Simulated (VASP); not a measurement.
# CsAuF3 (Pm-3m) in VASP: notebook

Runs on CsAuF3. Level: r2SCAN. Tasks: single point.

Program: VASP 6.6.1. These are calculated values, not measurements. Logs are shortened: lines on timing, memory, paths and dates and some standing lists are left out, and cuts for length are marked.

## Step 1: The cell of the first run

The structure is cubic, space group Pm-3m (No. 221). The conventional cell has a = 4.537 Å, b = 4.537 Å, c = 4.537 Å, α = 90.00°, β = 90.00°, γ = 90.00°. Within 4.2 Å of Cs (site symmetry m-3m) lie 12 F at 3.21 Å and 8 Au at 3.93 Å. Au (site symmetry m-3m) has 6 F at 2.27 Å within 3.0 Å. F (site symmetry 4/mmm) has 2 Au at 2.27 Å within 3.0 Å.

## Step 2: Single point, r2SCAN

Input file POSCAR:

```
CsAuF3
1.0
    4.5370205260      0.0000000000      0.0000000000
    0.0000000000      4.5370205260      0.0000000000
    0.0000000000      0.0000000000      4.5370205260
Cs Au F
1 1 3
Direct
    0.5000000000      0.5000000000      0.5000000000
    0.0000000000      0.0000000000      0.0000000000
    0.0000000000      0.0000000000      0.5000000000
    0.5000000000      0.0000000000      0.0000000000
    0.0000000000      0.5000000000      0.0000000000
```

Input file INCAR.step1:

```
  PREC = Accurate
  ENCUT = 660
  ISMEAR = -1
  SIGMA = 0.15
  LREAL = F
  LASPH = T
  NELM = 120
  NBANDS = 28
  GGA = PE
  ALGO = Normal
  EDIFF = 1E-5
  LWAVE = T
  LCHARG = F
  GGA_COMPAT = F
```

Input file INCAR.step2:

```
  PREC = Accurate
  ENCUT = 660
  EDIFF = 1E-6
  ISMEAR = -1
  SIGMA = 0.15
  LREAL = F
  LASPH = T
  NELM = 120
  ALGO = Normal
  ISIF = 2
  LWAVE = F
  LCHARG = T
  METAGGA = R2SCAN
  LMIXTAU = T
  LELF = T
  LVHAR = T
  NBANDS = 28
  ISTART = 1
  GGA_COMPAT = F
```

Input file KPOINTS:

```
Automatic mesh
0
Gamma
  5 5 5
```

Potentials or basis: VASP PAW PBE potentials, release 64 (Cs_sv, Au, F).

Run with:

```console
$ cat potpaw_PBE.64/Cs_sv/POTCAR potpaw_PBE.64/Au/POTCAR potpaw_PBE.64/F/POTCAR > POTCAR
$ cp INCAR.step1 INCAR
$ mpirun -np 1 vasp_std > vasp.out
$ cp INCAR.step2 INCAR
$ mpirun -np 1 vasp_std > vasp.out
```

OUTCAR:

```text
PREC = Accurate
   ENCUT = 660
   EDIFF = 1E-6
   ISMEAR = -1
   LREAL = F
   LASPH = T
   NELM = 120
   ISIF = 2
   METAGGA = R2SCAN
   ISTART = 1

 ion  position               nearest neighbor table
   1  0.500  0.500  0.500-
   2  0.000  0.000  0.000-   3 2.27   4 2.27   5 2.27   3 2.27   5 2.27   4 2.27
   3  0.000  0.000  0.500-   2 2.27   2 2.27
   4  0.500  0.000  0.000-   2 2.27   2 2.27
   5  0.000  0.500  0.000-   2 2.27   2 2.27

  LATTYP: Found a simple cubic cell.
 ALAT       =     4.5370205260

  Lattice vectors:

 A1 = (   4.5370205260,   0.0000000000,   0.0000000000)
 A2 = (   0.0000000000,   4.5370205260,   0.0000000000)
 A3 = (   0.0000000000,   0.0000000000,   4.5370205260)

Analysis of symmetry for initial positions (statically):
=====================================================================
 Subroutine PRICEL returns:
 Original cell was already a primitive cell.

 Routine SETGRP: Setting up the symmetry group for a
 simple cubic supercell.

 Subroutine GETGRP returns: Found 48 space group operations
 (whereof 48 operations were pure point group operations)
 out of a pool of 48 trial point group operations.

The static configuration has the point symmetry O_h .

Analysis of symmetry for dynamics (positions and initial velocities):
=====================================================================
 Subroutine PRICEL returns:
 Original cell was already a primitive cell.

 Routine SETGRP: Setting up the symmetry group for a
 simple cubic supercell.

 Subroutine GETGRP returns: Found 48 space group operations
 (whereof 48 operations were pure point group operations)
 out of a pool of 48 trial point group operations.

The dynamic configuration has the point symmetry O_h .

 Subroutine INISYM returns: Found 48 space group operations
 (whereof 48 operations are pure point group operations),
 and found     1 'primitive' translations

----------------------------------------------------------------------------------------

                                     Primitive cell

  volume of cell :      93.3925

  direct lattice vectors                    reciprocal lattice vectors
     4.537020526  0.000000000  0.000000000     0.220408965  0.000000000  0.000000000
     0.000000000  4.537020526  0.000000000     0.000000000  0.220408965  0.000000000
     0.000000000  0.000000000  4.537020526     0.000000000  0.000000000  0.220408965

  length of vectors
     4.537020526  4.537020526  4.537020526     0.220408965  0.220408965  0.220408965

  position of ions in fractional coordinates (direct lattice)
     0.500000000  0.500000000  0.500000000
     0.000000000  0.000000000  0.000000000
     0.000000000  0.000000000  0.500000000
     0.500000000  0.000000000  0.000000000
     0.000000000  0.500000000  0.000000000

  ion indices of the primitive-cell ions
   primitive index   ion index
                 1           1
                 2           2
                 3           3
                 4           4
                 5           5

----------------------------------------------------------------------------------------

 KPOINTS: Automatic mesh

Automatic generation of k-mesh.
 Grid dimensions read from file:
 generate k-points for:    5    5    5

 Generating k-lattice:

  Cartesian coordinates                     Fractional coordinates (reciprocal lattice)
     0.044081793  0.000000000  0.000000000     0.200000000  0.000000000  0.000000000
     0.000000000  0.044081793  0.000000000     0.000000000  0.200000000  0.000000000
     0.000000000  0.000000000  0.044081793     0.000000000  0.000000000  0.200000000

  Length of vectors
     0.044081793  0.044081793  0.044081793

  Shift w.r.t. Gamma in fractional coordinates (k-lattice)
     0.000000000  0.000000000  0.000000000

 Subroutine IBZKPT returns following result:
 ===========================================

 Found     10 irreducible k-points:

 Following reciprocal coordinates:
            Coordinates               Weight
  0.000000  0.000000  0.000000      1.000000
  0.200000  0.000000  0.000000      6.000000
  0.400000  0.000000  0.000000      6.000000
  0.200000  0.200000  0.000000     12.000000
  0.400000  0.200000  0.000000     24.000000
  0.400000  0.400000  0.000000     12.000000
  0.200000  0.200000  0.200000      8.000000
  0.400000  0.200000  0.200000     24.000000
  0.400000  0.400000  0.200000     24.000000
  0.400000  0.400000  0.400000      8.000000
   k-points           NKPTS =     10   k-points in BZ     NKDIM =     10   number of bands    NBANDS=     28
   number of dos      NEDOS =    301   number of ions     NIONS =      5
   total plane-waves  NPLWV =  64000
   dimension x,y,z NGX =    40 NGY =   40 NGZ =   40
   dimension x,y,z NGXF=    80 NGYF=   80 NGZF=   80
   ions per type =               1   1   3
   NGX,Y,Z   is equivalent  to a cutoff of  14.66, 14.66, 14.66 a.u.
   NGXF,Y,Z  is equivalent  to a cutoff of  29.31, 29.31, 29.31 a.u.
 SYSTEM =  unknown system
   PREC   = accura    normal or accurate (medium, high low for compatibility)
   ISTART =      1    job   : 0-new  1-cont  2-samecut
   ICHARG =      0    charge: 1-file 2-atom 10-const
   ISPIN  =      1    spin polarized calculation?
   LNONCOLLINEAR =      F non collinear calculations
   LSORBIT =      F    spin-orbit coupling
   LASPH  =      T    aspherical Exc in radial PAW
   ENCUT  =  660.0 eV  48.51 Ry    6.96 a.u.   9.50  9.50  9.50*2*pi/ulx,y,z
   NELM   =    120;   NELMIN=  2; NELMDL=  0     # of ELM steps
   EDIFF  = 0.1E-05   stopping-criterion for ELM
   LREAL  =      F    real-space projection
   EDIFFG = 0.1E-04   stopping-criterion for IOM
   NSW    =      0    number of steps for IOM
   IBRION =     -1    ionic relax: 0-MD 1-quasi-New 2-CG
   NFREE  =      0    steps in history (QN), initial steepest desc. (CG)
   ISIF   =      2    stress and relaxation
   ISYM   =      2    0-nonsym 1-usesym 2-fastsym
   POTIM  = 0.5000    time-step for ionic-motion
   TEBEG  =    0.0;   TEEND  =   0.0 temperature during run
   PSTRESS=    0.0 pullay stress
   NELECT =      41.0000    total number of electrons
   NUPDOWN=      -1.0000    fix difference up-down
   EMIN   =  10.00;   EMAX   =-10.00  energy-range for DOS
   EFERMI =   0.00;   METHOD = LEGACY
   ISMEAR =    -1;   SIGMA  =   0.15  broadening in eV -4-tet -1-fermi 0-gaus
   EFERMI_NEDOS =   21; number of points for ismear=-14 and -15
   IALGO  =     38    algorithm
   IMIX   =      4    mixing-type and parameters
     AMIX     =   0.40;   BMIX     =  1.00
     AMIX_MAG =   1.60;   BMIX_MAG =  1.00
  volume/ion in A,a.u.               =      18.68       126.05
  Fermi-wavevector in a.u.,A,eV,Ry     =   1.244224  2.351243 21.063102  1.548094
  Thomas-Fermi vector in A             =   2.378501
   LORBIT       =      0    0 simple, 1 ext, 2 COOP (PROOUT), +10 PAW based schemes
   METAGGA = R2SCAN    functional components
   LHFCALC =     F    Hartree Fock is set to
   AEXX    =    0.0000 exact exchange contribution
   IVDW    =     0    specifies the selected vdW correction
   LEPSILON=     F    determine dielectric tensor
   LRPA    =     F    only Hartree local field effects (RPA)
 non-spin polarized calculation
  energy-cutoff  :      660.00
  volume of cell :       93.39
 maximum number of plane-waves:      3695
 NGX is ok and might be reduce to    40
   NGX = 19   NGY = 19   NGZ = 19

 number of electron      40.9999974 magnetization

 Free energy of the ion-electron system (eV)
  ---------------------------------------------------
  ext. energy  EPLUGINS =         0.00000000
  ---------------------------------------------------
  free energy    TOTEN  =       -94.09184650 eV

  energy without entropy =      -94.01272522  energy(sigma->0) =      -94.05228586

 E-fermi :   1.1446     XC(G=0):  -9.9630

 val. band max:        1.0355692101   @ k =   0.4000   0.2000   0.2000
 cond. band min:       1.7172802723   @ k =   0.4000   0.4000   0.4000
 fundamental gap:      0.6817110622
 Fermi energy:         1.1446165842

 k-point     1 :       0.0000    0.0000    0.0000
  band No.  band energies     occupation
      1     -22.6093      2.00000
      2     -22.3484      2.00000
      3     -22.3484      2.00000
      4     -19.1634      2.00000
      5      -5.8441      2.00000
      6      -5.8441      2.00000
[... 20 lines left out ...]
     27      10.5091      0.00000
     28      10.5091      0.00000

 k-point     2 :       0.2000    0.0000    0.0000
  band No.  band energies     occupation
      1     -22.5758      2.00000
      2     -22.3500      2.00000
      3     -22.3477      2.00000
      4     -19.1712      2.00000
      5      -5.8655      2.00000
      6      -5.7927      2.00000
[... 20 lines left out ...]
     27      10.1601      0.00000
     28      10.5156      0.00000

 k-point     3 :       0.4000    0.0000    0.0000
  band No.  band energies     occupation
      1     -22.5142      2.00000
      2     -22.3597      2.00000
      3     -22.3466      2.00000
      4     -19.1839      2.00000
      5      -5.9151      2.00000
      6      -5.7027      2.00000
[... 20 lines left out ...]
     27      10.5264      0.00000
     28      11.0450      0.00000

 k-point     4 :       0.2000    0.2000    0.0000
  band No.  band energies     occupation
      1     -22.5443      2.00000
      2     -22.3489      2.00000
      3     -22.3484      2.00000
      4     -19.1763      2.00000
      5      -5.9042      2.00000
      6      -5.7873      2.00000
[... 144 lines left out ...]
     27      10.5221      0.00000
     28      10.8838      0.00000

 k-point     9 :       0.4000    0.4000    0.2000
  band No.  band energies     occupation
      1     -22.4129      2.00000
      2     -22.3484      2.00000
      3     -22.3483      2.00000
      4     -19.1778      2.00000
      5      -6.1106      2.00000
      6      -6.0893      2.00000
[... 20 lines left out ...]
     27      11.0629      0.00000
     28      11.1591      0.00000

 k-point    10 :       0.4000    0.4000    0.4000
  band No.  band energies     occupation
      1     -22.3695      2.00000
      2     -22.3465      2.00000
      3     -22.3465      2.00000
      4     -19.1647      2.00000
      5      -6.2653      2.00000
      6      -6.2653      2.00000
[... 20 lines left out ...]
     27      11.1679      0.00000
     28      11.8615      0.00000

------------------------ aborting loop because EDIFF is reached ----------------------------------------

  FORCE on cell =-STRESS in cart. coord.  units (eV):
  Direction    XX          YY          ZZ          XY          YZ          ZX
  --------------------------------------------------------------------------------------
  -------------------------------------------------------------------------------------
  Total       -1.2821937     -1.2821937     -1.2821937      0.0000000      0.0000000     -0.0000000
  in kB      -21.9964186    -21.9964186    -21.9964186      0.0000000      0.0000000     -0.0000000
  external PRESSURE =     -21.9964186 kB  Pullay stress =       0.0000000 kB

 VOLUME and BASIS-vectors are now :
 -----------------------------------------------------------------------------
  energy-cutoff  :      660.00
  volume of cell :       93.39
      direct lattice vectors                 reciprocal lattice vectors
     4.537020526  0.000000000  0.000000000     0.220408965  0.000000000  0.000000000
     0.000000000  4.537020526  0.000000000     0.000000000  0.220408965  0.000000000
     0.000000000  0.000000000  4.537020526     0.000000000  0.000000000  0.220408965

 POSITION                                       TOTAL-FORCE (eV/Angst)
 -----------------------------------------------------------------------------------
      2.26851      2.26851      2.26851         0.000000      0.000000      0.000000
      0.00000      0.00000      0.00000         0.000000      0.000000      0.000000
      0.00000      0.00000      2.26851         0.000000      0.000000      0.000000
      2.26851      0.00000      0.00000         0.000000      0.000000      0.000000
      0.00000      2.26851      0.00000         0.000000      0.000000      0.000000
 -----------------------------------------------------------------------------------
    total drift:                                0.000000      0.000000     -0.000000

  FREE ENERGIE OF THE ION-ELECTRON SYSTEM (eV)
  ---------------------------------------------------
  free  energy   TOTEN  =       -94.0918465024 eV

  energy  without entropy=      -94.0127252171  energy(sigma->0) =      -94.05228586
```

Wall time 2.3 min (1 thread of Intel Xeon 8481C, shared host); peak memory 0.28 GiB.

Results:

| Property | Result |
| --- | --- |
| Free energy | -94.0918 eV |
| Pressure | -2.2 GPa |
| Band gap on the k mesh | zero (an odd number of electrons rules out a gap without spin polarisation) |

Caveat: the PAW data sets were made with another functional, which shifts forces and pressure a little; spin-orbit coupling is left out, which moves the levels of the heavy elements; an odd number of electrons without spin polarisation forces a metal; a magnetic or distorted state may lie lower.

## Step 3: Single point, r2SCAN

This run uses another cell than the first one, of 19.82 Å³/atom.

POSCAR, as its differences from that of step 2:

```diff
@@ -2,5 +2,5 @@
 1.0
-    4.5370205260      0.0000000000      0.0000000000
-    0.0000000000      4.5370205260      0.0000000000
-    0.0000000000      0.0000000000      4.5370205260
+    4.6277849062      0.0000000000      0.0000000000
+    0.0000000000      4.6277849062      0.0000000000
+    0.0000000000      0.0000000000      4.6277849062
 Cs Au F
```

Input file INCAR.step1:

```
SYSTEM = CsAuF3
ALGO = Normal
EDIFF = 1E-5
ENCUT = 660
GGA = PE
GGA_COMPAT = .FALSE.
ISMEAR = -1
LASPH = .TRUE.
LCHARG = .FALSE.
LREAL = .FALSE.
LWAVE = .TRUE.
NBANDS = 28
NELM = 120
PREC = Accurate
SIGMA = 0.15
```

Input file INCAR.step2:

```
SYSTEM = CsAuF3
ALGO = Normal
EDIFF = 1E-6
ENCUT = 660
GGA_COMPAT = .FALSE.
ISIF = 2
ISMEAR = -1
ISTART = 1
LASPH = .TRUE.
LCHARG = .TRUE.
LELF = .TRUE.
LMIXTAU = .TRUE.
LREAL = .FALSE.
LVHAR = .TRUE.
LWAVE = .FALSE.
METAGGA = R2SCAN
NBANDS = 28
NELM = 120
PREC = Accurate
SIGMA = 0.15
```

Input file KPOINTS:

```
k-points
0
G
  5 5 5
  0 0 0
```

Potentials or basis: VASP PAW PBE potentials, release 64 (Cs_sv, Au, F).

Run with:

```console
$ cat potpaw_PBE.64/Cs_sv/POTCAR potpaw_PBE.64/Au/POTCAR potpaw_PBE.64/F/POTCAR > POTCAR
$ cp INCAR.step1 INCAR
$ mpirun -np 1 vasp_std > vasp.out
$ cp INCAR.step2 INCAR
$ mpirun -np 1 vasp_std > vasp.out
```

OUTCAR:

```text
SYSTEM = CsAuF3
   EDIFF = 1E-6
   ENCUT = 660
   ISIF = 2
   ISMEAR = -1
   ISTART = 1
   LASPH = .TRUE.
   LREAL = .FALSE.
   METAGGA = R2SCAN
   NELM = 120
   PREC = Accurate

 ion  position               nearest neighbor table
   1  0.500  0.500  0.500-
   2  0.000  0.000  0.000-   3 2.31   4 2.31   5 2.31   3 2.31   5 2.31   4 2.31
   3  0.000  0.000  0.500-   2 2.31   2 2.31
   4  0.500  0.000  0.000-   2 2.31   2 2.31
   5  0.000  0.500  0.000-   2 2.31   2 2.31

  LATTYP: Found a simple cubic cell.
[... 494 lines left out ...]
  --------------------------------------------------------------------------------------
  -------------------------------------------------------------------------------------
  Total       -3.1848775     -3.1848775     -3.1848775      0.0000000      0.0000000      0.0000000
  in kB      -51.4853671    -51.4853671    -51.4853671      0.0000000      0.0000000      0.0000000
  external PRESSURE =     -51.4853671 kB  Pullay stress =       0.0000000 kB

 VOLUME and BASIS-vectors are now :
 -----------------------------------------------------------------------------
  energy-cutoff  :      660.00
  volume of cell :       99.11
      direct lattice vectors                 reciprocal lattice vectors
     4.627784906  0.000000000  0.000000000     0.216086102  0.000000000  0.000000000
     0.000000000  4.627784906  0.000000000     0.000000000  0.216086102  0.000000000
     0.000000000  0.000000000  4.627784906     0.000000000  0.000000000  0.216086102

 POSITION                                       TOTAL-FORCE (eV/Angst)
 -----------------------------------------------------------------------------------
      2.31389      2.31389      2.31389         0.000000      0.000000      0.000000
      0.00000      0.00000      0.00000         0.000000      0.000000      0.000000
      0.00000      0.00000      2.31389         0.000000      0.000000      0.000000
      2.31389      0.00000      0.00000         0.000000      0.000000      0.000000
      0.00000      2.31389      0.00000         0.000000      0.000000      0.000000
 -----------------------------------------------------------------------------------
    total drift:                                0.000000      0.000000     -0.000000

  FREE ENERGIE OF THE ION-ELECTRON SYSTEM (eV)
  ---------------------------------------------------
  free  energy   TOTEN  =       -93.9681003802 eV

  energy  without entropy=      -93.8818843021  energy(sigma->0) =      -93.92499234
```

Wall time 2.3 min (1 thread of Intel Xeon (Emerald Rapids), shared host); peak memory 0.28 GiB.

Results:

- Free energy: -93.9681 eV
- Pressure: -5.1 GPa
- Band gap on the k mesh: zero (an odd number of electrons rules out a gap without spin polarisation)

Levels at points of the mesh, in eV from the Fermi level:
| k point | band 18 | band 19 | band 20 | band 21 | band 22 | band 23 | band 24 | band 25 |
| --- | --- | --- | --- | --- | --- | --- | --- | --- |
| (0.00, 0.00, 0.00) | -2.61 | -2.61 | -2.03 | -2.03 | 1.50 | 6.64 | 6.64 | 8.39 |

Caveat: the cell stands under tension; the PAW data sets were made with another functional, which shifts forces and pressure a little; spin-orbit coupling is left out, which moves the levels of the heavy elements; an odd number of electrons without spin polarisation forces a metal; a magnetic or distorted state may lie lower.

The gap in the log of VASP goes by the Fermi energy; the results here count the filled bands.